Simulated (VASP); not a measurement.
# NbB2 (P6/mmm) in VASP: notebook

NbB2 is run at these levels: PBEsol; tasks: single point, relaxation of cell and atoms.

All numbers are computed with VASP 6.6.1; they aren't measurements. Logs are shortened: lines on timing, memory, paths and dates and some standing lists are left out, and cuts for length are marked.

**1. The cell of the first run**

Symmetry: P6/mmm, No. 191, hexagonal system. Conventional cell: a = 2.907 Å, b = 2.907 Å, c = 3.051 Å, α = 90.00°, β = 90.00°, γ = 120.00°. Nb (site symmetry 6/mmm) has 12 B at 2.27 Å and 8 Nb at 2.91 to 3.05 Å within 3.1 Å. B (site symmetry -6m2) has 3 B at 1.68 Å and 6 Nb at 2.27 Å within 2.3 Å.

**2. Single point, PBEsol**

Contents of INCAR:

```
SYSTEM = NbB2
  PREC = Accurate
  ENCUT = 520
  EDIFF = 1E-7
  ISMEAR = 0
  SIGMA = 0.1
  LREAL = .False.
  LASPH = .True.
  NELM = 100
  ALGO = Normal
  ISIF = 2
  LWAVE = .False.
  LCHARG = .True.
  GGA = PS
  LELF = .True.
  LVHAR = .True.
  NBANDS = 16
```

Contents of KPOINTS:

```
Automatic mesh
0
Gamma
  18 18 14
  0 0 0
```

Contents of POSCAR:

```
NbB2
1.0
    2.9071432280      0.0000000000      0.0000000000
   -1.4535716140      2.5176598879      0.0000000000
    0.0000000000      0.0000000000      3.0514384006
Nb B
1 2
Direct
    0.0000000000      0.0000000000      0.0000000000
    0.3333333333      0.6666666667      0.5000000000
    0.6666666667      0.3333333333      0.5000000000
```

Potentials or basis: VASP PAW PBE potentials, release 64 (Nb_sv, B).

On the command line:

```sh
cat potpaw_PBE.64/Nb_sv/POTCAR potpaw_PBE.64/B/POTCAR > POTCAR
mpirun -np 1 vasp_std > vasp.out
```

OUTCAR:

```text
SYSTEM = NbB2
   PREC = Accurate
   ENCUT = 520
   EDIFF = 1E-7
   ISMEAR = 0
   LREAL = .False.
   LASPH = .True.
   NELM = 100
   ISIF = 2
   GGA = PS

 ion  position               nearest neighbor table
   1  0.000  0.000  0.000-   2 2.27   3 2.27   2 2.27   3 2.27   3 2.27   3 2.27   2 2.27   2 2.27
                             3 2.27   3 2.27   2 2.27   2 2.27
   2  0.333  0.667  0.500-   3 1.68   3 1.68   3 1.68   1 2.27   1 2.27   1 2.27   1 2.27   1 2.27
                             1 2.27
   3  0.667  0.333  0.500-   2 1.68   2 1.68   2 1.68   1 2.27   1 2.27   1 2.27   1 2.27   1 2.27
                             1 2.27

  LATTYP: Found a hexagonal cell.
 ALAT       =     2.9071432280
 C/A-ratio  =     1.0496346968

  Lattice vectors:

 A1 = (   2.9071432280,   0.0000000000,   0.0000000000)
 A2 = (  -1.4535716140,   2.5176598879,   0.0000000000)
 A3 = (   0.0000000000,   0.0000000000,   3.0514384006)

Analysis of symmetry for initial positions (statically):
=====================================================================
 Subroutine PRICEL returns:
 Original cell was already a primitive cell.

 Routine SETGRP: Setting up the symmetry group for a
 hexagonal supercell.

 Subroutine GETGRP returns: Found 24 space group operations
 (whereof 24 operations were pure point group operations)
 out of a pool of 24 trial point group operations.

The static configuration has the point symmetry D_6h.

Analysis of symmetry for dynamics (positions and initial velocities):
=====================================================================
 Subroutine PRICEL returns:
 Original cell was already a primitive cell.

 Routine SETGRP: Setting up the symmetry group for a
 hexagonal supercell.

 Subroutine GETGRP returns: Found 24 space group operations
 (whereof 24 operations were pure point group operations)
 out of a pool of 24 trial point group operations.

The dynamic configuration has the point symmetry D_6h.

 Subroutine INISYM returns: Found 24 space group operations
 (whereof 24 operations are pure point group operations),
 and found     1 'primitive' translations

----------------------------------------------------------------------------------------

                                     Primitive cell

  volume of cell :      22.3341

  direct lattice vectors                    reciprocal lattice vectors
     2.907143228  0.000000000  0.000000000     0.343980300  0.198597119  0.000000000
    -1.453571614  2.517659888  0.000000000     0.000000000  0.397194238  0.000000000
     0.000000000  0.000000000  3.051438401     0.000000000  0.000000000  0.327714300

  length of vectors
     2.907143228  2.907143228  3.051438401     0.397194238  0.397194238  0.327714300

  position of ions in fractional coordinates (direct lattice)
     0.000000000  0.000000000  0.000000000
     0.333333333  0.666666667  0.500000000
     0.666666667  0.333333333  0.500000000

  ion indices of the primitive-cell ions
   primitive index   ion index
                 1           1
                 2           2
                 3           3

----------------------------------------------------------------------------------------

 KPOINTS: Automatic mesh

Automatic generation of k-mesh.
 Grid dimensions read from file:
 generate k-points for:   18   18   14

 Generating k-lattice:

  Cartesian coordinates                     Fractional coordinates (reciprocal lattice)
     0.019110017  0.011033173  0.000000000     0.055555556  0.000000000  0.000000000
     0.000000000  0.022066347  0.000000000     0.000000000  0.055555556  0.000000000
     0.000000000  0.000000000  0.023408164     0.000000000  0.000000000  0.071428571

  Length of vectors
     0.022066347  0.022066347  0.023408164

  Shift w.r.t. Gamma in fractional coordinates (k-lattice)
     0.000000000  0.000000000  0.000000000

 Subroutine IBZKPT returns following result:
 ===========================================

 Found    296 irreducible k-points:

 Following reciprocal coordinates:
            Coordinates               Weight
  0.000000  0.000000  0.000000      1.000000
  0.055556  0.000000  0.000000      6.000000
  0.111111  0.000000  0.000000      6.000000
  0.166667 -0.000000  0.000000      6.000000
  0.222222 -0.000000  0.000000      6.000000
  0.277778  0.000000  0.000000      6.000000
[... 16 lines left out ...]
  0.333333  0.111111  0.000000     12.000000
  0.388889  0.111111  0.000000     12.000000
 [... further k-points ...]
   k-points           NKPTS =    296   k-points in BZ     NKDIM =    296   number of bands    NBANDS=     16
   number of dos      NEDOS =    301   number of ions     NIONS =      3
   total plane-waves  NPLWV =  13824
   dimension x,y,z NGX =    24 NGY =   24 NGZ =   24
   dimension x,y,z NGXF=    48 NGYF=   48 NGZF=   48
   ions per type =               1   2
   NGX,Y,Z   is equivalent  to a cutoff of  13.72, 13.72, 13.08 a.u.
   NGXF,Y,Z  is equivalent  to a cutoff of  27.45, 27.45, 26.15 a.u.
 SYSTEM =  NbB2
   PREC   = accura    normal or accurate (medium, high low for compatibility)
   ISTART =      0    job   : 0-new  1-cont  2-samecut
   ICHARG =      2    charge: 1-file 2-atom 10-const
   ISPIN  =      1    spin polarized calculation?
   LNONCOLLINEAR =      F non collinear calculations
   LSORBIT =      F    spin-orbit coupling
   LASPH  =      T    aspherical Exc in radial PAW
   ENCUT  =  520.0 eV  38.22 Ry    6.18 a.u.   5.41  5.41  5.67*2*pi/ulx,y,z
   NELM   =    100;   NELMIN=  2; NELMDL= -5     # of ELM steps
   EDIFF  = 0.1E-06   stopping-criterion for ELM
   LREAL  =      F    real-space projection
   EDIFFG = 0.1E-05   stopping-criterion for IOM
   NSW    =      0    number of steps for IOM
   IBRION =     -1    ionic relax: 0-MD 1-quasi-New 2-CG
   NFREE  =      0    steps in history (QN), initial steepest desc. (CG)
   ISIF   =      2    stress and relaxation
   ISYM   =      2    0-nonsym 1-usesym 2-fastsym
   POTIM  = 0.5000    time-step for ionic-motion
   TEBEG  =    0.0;   TEEND  =   0.0 temperature during run
   PSTRESS=    0.0 pullay stress
   NELECT =      19.0000    total number of electrons
   NUPDOWN=      -1.0000    fix difference up-down
   EMIN   =  10.00;   EMAX   =-10.00  energy-range for DOS
   EFERMI =   0.00;   METHOD = LEGACY
   ISMEAR =     0;   SIGMA  =   0.10  broadening in eV -4-tet -1-fermi 0-gaus
   EFERMI_NEDOS =   21; number of points for ismear=-14 and -15
   IALGO  =     38    algorithm
   IMIX   =      4    mixing-type and parameters
     AMIX     =   0.40;   BMIX     =  1.00
     AMIX_MAG =   1.60;   BMIX_MAG =  1.00
  volume/ion in A,a.u.               =       7.44        50.24
  Fermi-wavevector in a.u.,A,eV,Ry     =   1.551208  2.931358 32.738962  2.406246
  Thomas-Fermi vector in A             =   2.655760
   LORBIT       =      0    0 simple, 1 ext, 2 COOP (PROOUT), +10 PAW based schemes
   GGA     = PS    functional components
   LHFCALC =     F    Hartree Fock is set to
   AEXX    =    0.0000 exact exchange contribution
   IVDW    =     0    specifies the selected vdW correction
   LEPSILON=     F    determine dielectric tensor
   LRPA    =     F    only Hartree local field effects (RPA)
 non-spin polarized calculation
 Gauss-broadening in eV      SIGMA  =   0.10
  energy-cutoff  :      520.00
  volume of cell :       22.33
 maximum number of plane-waves:       624
 NGX is ok and might be reduce to    24
   NGX = 11   NGY = 11   NGZ = 11

 number of electron      19.0000000 magnetization

 Free energy of the ion-electron system (eV)
  ---------------------------------------------------
  ext. energy  EPLUGINS =         0.00000000
  ---------------------------------------------------
  free energy    TOTEN  =       -26.22754523 eV

  energy without entropy =      -26.22268294  energy(sigma->0) =      -26.22511409

 E-fermi :  15.6589     XC(G=0): -14.2623

 val. band max:       15.6583629365   @ k =   0.0556   0.0000   0.3571
 cond. band min:      15.6733276697   @ k =   0.2222  -0.0000   0.1429
 fundamental gap:      0.0149647332
 Fermi energy:        15.6589403577

 k-point     1 :       0.0000    0.0000    0.0000
  band No.  band energies     occupation
      1     -39.8345      2.00000
      2     -16.1082      2.00000
      3     -15.3998      2.00000
      4     -15.3998      2.00000
      5       0.0405      2.00000
      6      10.1687      2.00000
[... 8 lines left out ...]
     15      20.3617      0.00000
     16      20.6476      0.00000

 k-point     2 :       0.0556    0.0000    0.0000
  band No.  band energies     occupation
      1     -39.8284      2.00000
      2     -16.1001      2.00000
      3     -15.4485      2.00000
      4     -15.4103      2.00000
      5       0.1194      2.00000
      6      10.0069      2.00000
[... 8 lines left out ...]
     15      21.2149      0.00000
     16      21.2292      0.00000

 k-point     3 :       0.1111    0.0000    0.0000
  band No.  band energies     occupation
      1     -39.8107      2.00000
      2     -16.0769      2.00000
      3     -15.5871      2.00000
      4     -15.4406      2.00000
      5       0.3493      2.00000
      6       9.5719      2.00000
[... 8 lines left out ...]
     15      22.1481      0.00000
     16      22.4351      0.00000

 k-point     4 :       0.1667   -0.0000    0.0000
  band No.  band energies     occupation
      1     -39.7834      2.00000
      2     -16.0410      2.00000
      3     -15.7941      2.00000
      4     -15.4866      2.00000
      5       0.7112      2.00000
      6       8.9708      2.00000
[... 8 lines left out ...]
     15      22.9150      0.00000
     16      23.0852      0.00000
[... 324 lines left out ...]
 k-point    22 :       0.2778    0.1111    0.0000
  band No.  band energies     occupation
      1     -39.6702      2.00000
      2     -16.5167      2.00000
      3     -15.8918      2.00000
      4     -15.7483      2.00000
      5       2.5201      2.00000
      6       6.9861      2.00000
[... 8 lines left out ...]
     15      24.1189      0.00000
     16      27.0370      0.00000

 k-point    23 :       0.3333    0.1111    0.0000
  band No.  band energies     occupation
      1     -39.6437      2.00000
      2     -16.6753      2.00000
      3     -15.8568      2.00000
      4     -15.8057      2.00000
      5       3.1362      2.00000
      6       6.3937      2.00000
[... 8 lines left out ...]
     15      25.2895      0.00000
     16      26.5860      0.00000

 k-point    24 :       0.3889    0.1111    0.0000
  band No.  band energies     occupation
      1     -39.6264      2.00000
      2     -16.7772      2.00000
      3     -15.8429      2.00000
      4     -15.8339      2.00000
      5       3.6948      2.00000
      6       5.8594      2.00000
[... 8 lines left out ...]
     15      26.2296      0.00000
     16      26.2400      0.00000

 [... further k-points ...]

------------------------ aborting loop because EDIFF is reached ----------------------------------------

  FORCE on cell =-STRESS in cart. coord.  units (eV):
  Direction    XX          YY          ZZ          XY          YZ          ZX
  --------------------------------------------------------------------------------------
  -------------------------------------------------------------------------------------
  Total       12.5406177     12.5406177     12.4781228      0.0000000      0.0000000      0.0000000
  in kB      899.6247882    899.6247882    895.1415997      0.0000000      0.0000000      0.0000000
  external PRESSURE =     898.1303920 kB  Pullay stress =       0.0000000 kB

 VOLUME and BASIS-vectors are now :
 -----------------------------------------------------------------------------
  energy-cutoff  :      520.00
  volume of cell :       22.33
      direct lattice vectors                 reciprocal lattice vectors
     2.907143228  0.000000000  0.000000000     0.343980300  0.198597119  0.000000000
    -1.453571614  2.517659888  0.000000000     0.000000000  0.397194238  0.000000000
     0.000000000  0.000000000  3.051438401     0.000000000  0.000000000  0.327714300

 POSITION                                       TOTAL-FORCE (eV/Angst)
 -----------------------------------------------------------------------------------
      0.00000      0.00000      0.00000        -0.000000      0.000000     -0.000000
     -0.00000      1.67844      1.52572        -0.000000      0.000000      0.000000
      1.45357      0.83922      1.52572         0.000000     -0.000000     -0.000000
 -----------------------------------------------------------------------------------
    total drift:                               -0.000000      0.000000      0.000000

  FREE ENERGIE OF THE ION-ELECTRON SYSTEM (eV)
  ---------------------------------------------------
  free  energy   TOTEN  =       -26.2275452307 eV

  energy  without entropy=      -26.2226829415  energy(sigma->0) =      -26.22511409
```

It took 1.9 min on 1 thread of Intel Xeon 8259CL, shared host; peak memory 0.23 GiB.

What came out:

- Free energy: -26.2275 eV
- Pressure: 89.8 GPa
- Band gap on the k mesh: zero (an odd number of electrons rules out a gap without spin polarisation)

Levels at points of the mesh, in eV from the Fermi level:
```csv
k point,band 5,band 6,band 7,band 8,band 9,band 10,band 11,band 12,band 13,band 14
"(0.00, 0.00, 0.00)",-15.62,-5.49,-5.49,-5.46,-3.17,1.76,1.76,4.19,4.19,4.70
"(0.50, 0.00, 0.00)",-11.97,-10.11,-6.30,-5.72,-4.88,0.51,1.91,3.30,4.17,6.91
"(0.00, 0.00, 0.50)",-12.15,-9.73,-2.56,-2.56,-2.48,-2.48,-1.59,-1.59,1.34,4.12
"(0.50, 0.00, 0.50)",-12.93,-8.58,-7.70,-7.17,-3.27,3.23,3.90,4.37,6.72,7.32
```

Caveat: the cell stands under pressure; the PAW data sets were made with another functional, which shifts forces and pressure a little; an odd number of electrons without spin polarisation forces a metal; a magnetic or distorted state may lie lower.

**3. Relaxation of cell and atoms, PBEsol, target pressure 90 GPa, at which the enthalpy is minimised**

This run uses another cell than the first one, of 7.41 Å³/atom.

Contents of INCAR:

```
PREC     = Accurate       # precision mode
ENCUT    = 600            # plane-wave cutoff, eV
EDIFF    = 1E-6           # SCF threshold, eV
ISMEAR   = 0              # smearing method
SIGMA    = 0.1            # smearing width, eV
LREAL    = F              # projectors in reciprocal space
LASPH    = T              # aspherical terms in the spheres
NELM     = 80             # most SCF steps
ALGO     = Normal         # electronic algorithm
ISIF     = 3              # what is computed and relaxed
LWAVE    = F              # write WAVECAR
LCHARG   = F              # write CHGCAR
GGA      = PS             # functional
IBRION   = 2              # ionic algorithm
NSW      = 70             # ionic steps
EDIFFG   = -0.008         # ionic threshold
PSTRESS  = 900.0
```

Contents of KPOINTS:

```
regular mesh
0
Gamma
  18 18 14
```

Contents of POSCAR:

```
NbB2
1.0
    2.8980128059      0.0000000000      0.0000000000
   -1.4490064029      2.5097527104      0.0000000000
    0.0000000000      0.0000000000      3.0568709462
Nb B
1 2
Direct
    0.0000000000      0.0000000000      0.0000000000
    0.3333333333      0.6666666667      0.5000000000
    0.6666666667      0.3333333333      0.5000000000
```

Potentials or basis: VASP PAW PBE potentials, release 64 (Nb_sv, B).

On the command line:

```sh
cat potpaw_PBE.64/Nb_sv/POTCAR potpaw_PBE.64/B/POTCAR > POTCAR
mpirun -np 1 vasp_std > vasp.out
```

It took 4.8 min on 1 thread of Intel Xeon 8259CL, shared host; peak memory 0.24 GiB.

It converged, with:

| Item | Value |
| --- | --- |
| Free energy | -26.2255 eV |
| Relaxed volume | 7.44 Å³/atom |
| Relaxed cell | a = 2.908 Å, b = 2.908 Å, c = 3.049 Å, α = 90.00°, β = 90.00°, γ = 120.00° |
| Space group after relaxing (to 0.1 Å) | P6/mmm (No. 191) |
| Energy change on relaxing (the run minimises the enthalpy) | -17.8 meV/atom |
| Ionic steps | 4 |
| Pressure after relaxing | 90.0 GPa |
| Band gap on the k mesh | zero (an odd number of electrons rules out a gap without spin polarisation) |

Stress tensor (GPa, compression positive):
```
89.95  0.00  0.00
 0.00 89.95  0.00
 0.00  0.00 90.05
```

The path:
```
step  energy change (eV)  largest force (eV/Å)  pressure (GPa)  volume (Å³)
   1              0.0000                0.0000           92.69        22.23
   2             -0.2192                0.0000           81.60        22.64
   3             -0.0632                0.0000           89.52        22.34
   4             -0.0534                0.0000           89.98        22.33
```

Final structure:
```yaml
crystal:
  lattice:
    - [2.90796, 0.00000, 0.00000]
    - [-1.45398, 2.51836, 0.00000]
    - [0.00000, 0.00000, 3.04860]
  atoms:
    - { symbol: Nb, position: [0.00000, 0.00000, 0.00000] }
    - { symbol: B, position: [0.33333, 0.66667, 0.50000] }
    - { symbol: B, position: [0.66667, 0.33333, 0.50000] }
```

Levels at points of the mesh, in eV from the Fermi level:
```
           k point  band 6  band 7  band 8  band 9  band 10  band 11  band 12  band 13
(0.00, 0.00, 0.00)   -5.50   -5.50   -5.46   -3.16     1.76     1.76     4.20     4.20
(0.50, 0.00, 0.00)  -10.11   -6.30   -5.73   -4.88     0.51     1.92     3.29     4.16
(0.00, 0.00, 0.50)   -9.74   -2.57   -2.57   -2.50    -2.50    -1.59    -1.59     1.37
(0.50, 0.00, 0.50)   -8.58   -7.71   -7.18   -3.27     3.25     3.89     4.37     6.73
```

Caveat: the cell is relaxed towards a set pressure, so the run minimises the enthalpy, not the energy; the highest band is partly filled, so the run has too few bands; the PAW data sets were made with another functional, which shifts forces and pressure a little; an odd number of electrons without spin polarisation forces a metal; a magnetic or distorted state may lie lower.
